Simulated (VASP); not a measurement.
# La3In: cell size against the level of theory

How close do the usual functionals, with and without dispersion, come to the cell of La3In? The levels: LDA, PBEsol, r2SCAN, r2SCAN + rVV10, vdW-DF-cx, PBEsol + D3(BJ) and AM05. LASPH is on for some levels and off for others; the table marks which. The start is a cell from a database of measured crystal structures.

Method: LDA; plane waves and PAW (La, In_d), in the first sound run; inputs show where later runs differ, in VASP 6.6.1.

**What experiment says.**

“Interstitial anionic electrons involved superconductivity and T-linear resistivity behavior in electride La3In” (2024, arxiv:2410.10443) reports for La3In, cubic Cu3Au type, by powder X-ray diffraction (ground flux-grown single crystals): lattice constant a (cubic lattice parameter) 5.0785 ± 0.0003 Å [measurement temperature not stated; ground flux-grown crystals].

Most raw output is cut from this account.

## Step 1: Set-up

Before any relaxation, the start is as follows. The structure is cubic, space group Pm-3m (No. 221). Conventional cell: a = 5.085 Å, b = 5.085 Å, c = 5.085 Å, α = 90.00°, β = 90.00°, γ = 90.00°. La has 8 La at 3.60 Å and 4 In at 3.60 Å nearest. Nearest to In lie 12 La at 3.60 Å. Farther neighbours are not listed.

Coordinates:

```
La In
1.0
     5.08540    0.00000    0.00000
     0.00000    5.08540    0.00000
     0.00000    0.00000    5.08540
La In
3 1
Direct
  0.00000 0.50000 0.50000
  0.50000 0.00000 0.50000
  0.50000 0.50000 0.00000
  0.00000 0.00000 0.00000
```

## Step 2: Relaxation with LDA

The start need not lie at this functional's minimum. ISIF = 3 frees volume, shape and positions, and EDIFFG sets the threshold on forces and stress at which the search stops. LDA, the lowest rung, knows the local density alone.

INCAR reads:

```
SYSTEM = La3In
PREC = Accurate
ENCUT = 520
EDIFF = 1E-06
NELM = 100
ISMEAR = -1
SIGMA = 0.05
LREAL = .FALSE.
ALGO = Normal
GGA = CA
NBANDS = 29
LORBIT = 11
LWAVE = .FALSE.
LCHARG = .FALSE.
KPAR = 4
IBRION = 2
NSW = 60
ISIF = 3
EDIFFG = -0.01
```

POSCAR reads:

```
La3In
1.0
    5.0854000000      0.0000000000      0.0000000000
    0.0000000000      5.0854000000      0.0000000000
    0.0000000000      0.0000000000      5.0854000000
La In
3 1
Direct
    0.0000000000      0.5000000000      0.5000000000
    0.5000000000      0.0000000000      0.5000000000
    0.5000000000      0.5000000000      0.0000000000
    0.0000000000      0.0000000000      0.0000000000
```

KPOINTS reads:

```
Automatic mesh
0
Gamma
4 4 4
0 0 0
```

The projector-augmented-wave data sets are La and In_d (PBE family, release 64).

Started as:

```console
$ mpirun -np 4 vasp_std
```

Wall time 45 s (4 MPI ranks of AMD EPYC 7R43, shared host); peak memory 0.76 GiB.

The k-mesh is coarse for a metal. The PAW data sets were made with PBE, though LDA sets exist; this is a small mismatch. After so large a change of volume the plane waves of the start cell no longer fit, so the final stress carries a basis-set error. The run keeps the 48 symmetry operations of its start, so it cannot find a distortion of lower symmetry.

The steps of the relaxation:

```csv
step,energy less that of the first step (eV),largest force (eV/Å),pressure (GPa),volume (Å³)
1,0.0000,0.0000,-4.19,131.52
2,-0.1761,0.0000,1.19,115.82
3,-0.1858,0.0000,-0.01,118.46
```

```csv
"conventional cell, symmetrised",before,after,change
a (Å),5.085,4.911,-3.4 %
b (Å),5.085,4.911,-3.4 %
c (Å),5.085,4.911,-3.4 %
volume (Å³/atom),32.88,29.62,-9.9 %
```

The relaxed structure:

```cif
data_structure
_symmetry_space_group_name_H-M 'P 1'
_symmetry_Int_Tables_number 1
_cell_length_a 4.9112
_cell_length_b 4.9112
_cell_length_c 4.9112
_cell_angle_alpha 90.000
_cell_angle_beta 90.000
_cell_angle_gamma 90.000
_cell_volume 118.46
loop_
_atom_site_label
_atom_site_type_symbol
_atom_site_fract_x
_atom_site_fract_y
_atom_site_fract_z
_atom_site_occupancy
La1 La 0.00000 0.50000 0.50000 1
La2 La 0.50000 0.00000 0.50000 1
La3 La 0.50000 0.50000 0.00000 1
In4 In 0.00000 0.00000 0.00000 1
```

This step gave:

```
electrons                       : 46
bands                           : 29
irreducible k-points            : 10
symmetry operations             : 48
free energy (TOTEN)             : -21.43 eV
energy at zero smearing         : -21.40 eV
Fermi energy                    : 8.894 eV
pressure                        : -0.005198 GPa
metallic                        : yes
SCF cycles over all ionic steps : 34
```

It ends with forces that vanish by symmetry and a pressure of -0.01 GPa. The volume lies -9.9 % from that of the database's start, which holds the thermal and zero-point expansion of its experiment. LDA is known to overbind. The conventional cell has a = 4.911 Å.

## Step 3: Relaxation with PBEsol

This step: PBEsol; plane waves and PAW (La, In_d) (VASP 6.6.1).

PBEsol restores the gradient expansion of exchange and is tuned for the cells of solids.

INCAR: that of step 2 with these lines changed.

```diff
@@ -9,3 +9,3 @@
 ALGO = Normal
-GGA = CA
+GGA = PS
 NBANDS = 29
```

POSCAR is that of step 2.

KPOINTS is that of step 2.

Started as:

```console
$ mpirun -np 4 vasp_std
```

Run time: 55 s. Hardware: 4 MPI ranks; peak memory 0.95 GiB.

The PAW data sets were made with PBE, which is usual practice but a small mismatch for other functionals.

The steps of the relaxation:

```csv
step,energy less that of the first step (eV),largest force (eV/Å),pressure (GPa),volume (Å³)
1,0.0000,0.0000,-2.70,131.52
2,-0.0752,0.0000,0.58,121.26
3,-0.0779,0.0000,0.00,122.77
```

```csv
"conventional cell, symmetrised",before,after,change
a (Å),5.085,4.970,-2.3 %
b (Å),5.085,4.970,-2.3 %
c (Å),5.085,4.970,-2.3 %
volume (Å³/atom),32.88,30.69,-6.7 %
```

The relaxed structure:

```cif
data_structure
_symmetry_space_group_name_H-M 'P 1'
_symmetry_Int_Tables_number 1
_cell_length_a 4.9701
_cell_length_b 4.9701
_cell_length_c 4.9701
_cell_angle_alpha 90.000
_cell_angle_beta 90.000
_cell_angle_gamma 90.000
_cell_volume 122.77
loop_
_atom_site_label
_atom_site_type_symbol
_atom_site_fract_x
_atom_site_fract_y
_atom_site_fract_z
_atom_site_occupancy
La1 La 0.00000 0.50000 0.50000 1
La2 La 0.50000 0.00000 0.50000 1
La3 La 0.50000 0.50000 0.00000 1
In4 In 0.00000 0.00000 0.00000 1
```

Numbers from this step:

- free energy (TOTEN): -20.30 eV
- energy at zero smearing: -20.27 eV
- Fermi energy: 8.633 eV
- pressure: -4.32e-4 GPa
- SCF cycles over all ionic steps: 39

It ends at 30.69 Å³/atom, -6.7 % from the start, with 0.00 GPa left. The conventional cell has a = 4.970 Å.

## Step 4: Relaxation with r2SCAN

This step: r2SCAN; plane waves and PAW (La, In_d) (VASP 6.6.1).

r2SCAN adds the kinetic-energy density, costs more than a GGA and is run with LASPH.

INCAR: that of step 3 with these lines changed.

```diff
@@ -9,3 +9,4 @@
 ALGO = Normal
-GGA = PS
+METAGGA = R2SCAN
+LASPH = .TRUE.
 NBANDS = 29
```

POSCAR is that of step 3.

KPOINTS is that of step 3.

Started as:

```console
$ mpirun -np 4 vasp_std
```

The job ended after 2.7 min (4 MPI ranks; peak memory 0.96 GiB; 11 min of CPU time).

Relaxation path:

```csv
step,energy less that of the first step (eV),largest force (eV/Å),pressure (GPa),volume (Å³)
1,0.0000,0.0000,-0.33,131.52
2,-0.0011,0.0000,0.07,130.21
3,-0.0012,0.0000,0.00,130.42
```

```csv
"conventional cell, symmetrised",before,after,change
a (Å),5.085,5.071,-0.3 %
b (Å),5.085,5.071,-0.3 %
c (Å),5.085,5.071,-0.3 %
volume (Å³/atom),32.88,32.60,-0.8 %
```

The relaxed structure:

```xyz
4
Lattice="5.0712 0.0000 0.0000 0.0000 5.0712 0.0000 0.0000 0.0000 5.0712" Properties=species:S:1:pos:R:3 pbc="T T T"
La    0.0000    2.5356    2.5356
La    2.5356    0.0000    2.5356
La    2.5356    2.5356    0.0000
In    0.0000    0.0000    0.0000
```

It ends at 32.60 Å³/atom, -0.8 % from the start, with 0.00 GPa left. The conventional cell has a = 5.071 Å.

## Step 5: Relaxation with r2SCAN + rVV10

This step: r2SCAN with rVV10; plane waves and PAW (La, In_d) (VASP 6.6.1).

LUSE_VDW switches on a nonlocal correlation term for dispersion.

INCAR: that of step 4 with these lines changed.

```diff
@@ -10,2 +10,6 @@
 METAGGA = R2SCAN
+LUSE_VDW = .TRUE.
+IVDW_NL = 2
+BPARAM = 11.95
+CPARAM = 0.0093
 LASPH = .TRUE.
```

POSCAR is that of step 4.

KPOINTS is that of step 4.

Started as:

```console
$ mpirun -np 4 vasp_std
```

Elapsed: 7.9 min, on 4 MPI ranks; peak memory 1.9 GiB.

Step by step:

```csv
step,energy less that of the first step (eV),largest force (eV/Å),pressure (GPa),volume (Å³)
1,0.0000,0.0000,-1.00,131.52
2,-0.0098,0.0000,0.22,127.64
3,-0.0102,0.0000,0.00,128.30
```

```csv
"conventional cell, symmetrised",before,after,change
a (Å),5.085,5.044,-0.8 %
b (Å),5.085,5.044,-0.8 %
c (Å),5.085,5.044,-0.8 %
volume (Å³/atom),32.88,32.08,-2.4 %
```

Final coordinates:

```xyz
4
Lattice="5.0436 0.0000 0.0000 0.0000 5.0436 0.0000 0.0000 0.0000 5.0436" Properties=species:S:1:pos:R:3 pbc="T T T"
La    0.0000    2.5218    2.5218
La    2.5218    0.0000    2.5218
La    2.5218    2.5218    0.0000
In    0.0000    0.0000    0.0000
```

It ends at 32.08 Å³/atom, -2.4 % from the start, with 0.00 GPa left. The conventional cell has a = 5.044 Å. Against plain r2SCAN, the dispersion term moves a by -0.5 %.

## Step 6: Relaxation with vdW-DF-cx

This step: vdW-DF-cx; plane waves and PAW (La, In_d) (VASP 6.6.1).

vdW-DF-cx takes its exchange from the same plasmon model as its correlation.

INCAR: that of step 5 with these lines changed.

```diff
@@ -9,7 +9,5 @@
 ALGO = Normal
-METAGGA = R2SCAN
+GGA = CX
+AGGAC = 0
 LUSE_VDW = .TRUE.
-IVDW_NL = 2
-BPARAM = 11.95
-CPARAM = 0.0093
 LASPH = .TRUE.
```

POSCAR is that of step 5.

KPOINTS is that of step 5.

Started as:

```console
$ mpirun -np 4 vasp_std
```

Run time: 4.2 min. Hardware: 4 MPI ranks; peak memory 2.3 GiB.

It ends at 30.87 Å³/atom, -6.1 % from the start, with 0.01 GPa left. The conventional cell has a = 4.980 Å.

## Step 7: Relaxation with PBEsol + D3(BJ)

This step: PBEsol with D3(BJ); plane waves and PAW (La, In_d) (VASP 6.6.1).

A dispersion term adds the long-range attraction that semilocal functionals lack. D3 with Becke-Johnson damping keeps a finite attraction at short range.

INCAR: that of step 6 with these lines changed.

```diff
@@ -9,6 +9,4 @@
 ALGO = Normal
-GGA = CX
-AGGAC = 0
-LUSE_VDW = .TRUE.
-LASPH = .TRUE.
+GGA = PS
+IVDW = 12
 NBANDS = 29
```

POSCAR is that of step 6.

KPOINTS is that of step 6.

Started as:

```console
$ mpirun -np 4 vasp_std
```

It took 54 s on 4 MPI ranks; peak memory 0.99 GiB; 3.5 min of CPU time.

Dispersion corrections of this kind ignore metallic screening and tend to overbind metals.

It ends at 28.84 Å³/atom, -12.3 % from the start, with 0.01 GPa left. The conventional cell has a = 4.868 Å. That is far more than a functional's usual error. Against plain PBEsol, the dispersion term moves a by -2.1 %.

## Step 8: Relaxation with AM05

This step: AM05; plane waves and PAW (La, In_d) (VASP 6.6.1).

AM05 is built from the electron gas and the surface model, and does well on lattice constants.

INCAR: that of step 7 with these lines changed.

```diff
@@ -9,4 +9,3 @@
 ALGO = Normal
-GGA = PS
-IVDW = 12
+GGA = AM
 NBANDS = 29
```

POSCAR is that of step 7.

KPOINTS is that of step 7.

Started as:

```console
$ mpirun -np 4 vasp_std
```

Run time: 64 s. Hardware: 4 MPI ranks; peak memory 0.95 GiB; 4.2 min of CPU time.

It ends at 30.91 Å³/atom, -6.0 % from the start, with 0.00 GPa left. The conventional cell has a = 4.982 Å.

## Step 9: The cells as a table

This step: relaxed cells at several levels; plane waves and PAW (VASP 6.6.1).

This step runs nothing: it gathers the runs above.

Lengths are those of the conventional cell; cost is the wall time of each run, as given at its step, times its ranks, without the set-up around it; LASPH differs between rows, which moves results and costs too. Results by level, by row:

```csv
level,volume (Å³/atom),change from the start (%),a (Å),cost (core minutes),LASPH
LDA,29.62,-9.9,4.911,3,off
PBEsol,30.69,-6.7,4.97,3.67,off
r2SCAN,32.6,-0.8,5.071,10.9,on
r2SCAN + rVV10,32.08,-2.4,5.044,31.7,on
vdW-DF-cx,30.87,-6.1,4.98,16.8,on
PBEsol + D3(BJ),28.84,-12.3,4.868,3.6,off
AM05,30.91,-6,4.982,4.27,off
```

## Step 10: Outcome

| Quantity | Value |
| --- | --- |
| volume, LDA | 29.62 Å³/atom |
| volume, PBEsol | 30.69 Å³/atom |
| volume, r2SCAN | 32.60 Å³/atom |
| volume, r2SCAN + rVV10 | 32.08 Å³/atom |
| volume, vdW-DF-cx | 30.87 Å³/atom |
| volume, PBEsol + D3(BJ) | 28.84 Å³/atom |
| volume, AM05 | 30.91 Å³/atom |

**Reading.** For La3In the levels give volumes between 28.84 Å³/atom (PBEsol + D3(BJ)) and 32.60 Å³/atom (r2SCAN), a spread of 13.0 %, while the cost of the finished runs spans a factor of 11. Within 1 % of experiment on every length: r2SCAN and r2SCAN + rVV10. The nearest is r2SCAN. Thermal and zero-point expansion, often some tenths of a per cent in length, bear on this order: with the measured lengths lowered by an assumed 0.4 % the nearest is still r2SCAN. The costs hold the number of ionic steps as well as the price of the functional. Adding rVV10 to r2SCAN changes the volume by -1.6 % (a by -0.5 %). Adding D3(BJ) to PBEsol changes the volume by -6.0 % (a by -2.1 %). Pairwise corrections of the D and TS kind ignore the screening in a metal, so they may overbind here. Within 0.02 Å all end in space group Pm-3m; the runs can't lower the symmetry of the start. The k-sampling is coarse for a metal, so the Fermi level, pressures and the shape of the cell carry errors. LASPH is on for some levels and off for others, so differences between them are not the functional's alone. Each is a single relaxation on the plane waves of the start cell, so larger changes of volume carry a basis-set error that was not tested here.

Computed beside measured:

| quantity | measured | LDA | PBEsol | r2SCAN | r2SCAN + rVV10 | vdW-DF-cx | PBEsol + D3(BJ) | AM05 |
| --- | --- | --- | --- | --- | --- | --- | --- | --- |
| lattice constant a (Å) | 5.0785 | 4.911 (-3.3 %) | 4.970 (-2.1 %) | 5.071 (-0.1 %) | 5.044 (-0.7 %) | 4.980 (-1.9 %) | 4.868 (-4.1 %) | 4.982 (-1.9 %) |

Measured values from arxiv:2410.10443 (2024).

How well it matches: For the lattice constant a, of the levels listed nearest comes r2SCAN (-0.1 %, good agreement) and farthest PBEsol + D3(BJ) (-4.1 %, a clear miss). The grades are ours: good and fair within 0.7 and 1.5 % for the lattice constant a. Zero-point motion and thermal expansion are not in the computed lattice constants.

[Lines on the potential files, build, host, timing and source positions are cut from VASP's logs without a mark.]

[Logs are printed without paths, hosts, clocks, repeated set-up lines and the standing remarks that a program may print on its own settings, such as how far it seeks lower states.]

[Hosts, paths, dates, database ids (printed as entryN), source tags and the programs' standing remarks are cut or masked in the printed files.]

[A measured line is paired with the nearest computed mode of its activity, which favours agreement.]

[In band tables of VASP the shares of atoms and orbitals are scaled to a sum of 1 inside the atoms' spheres.]
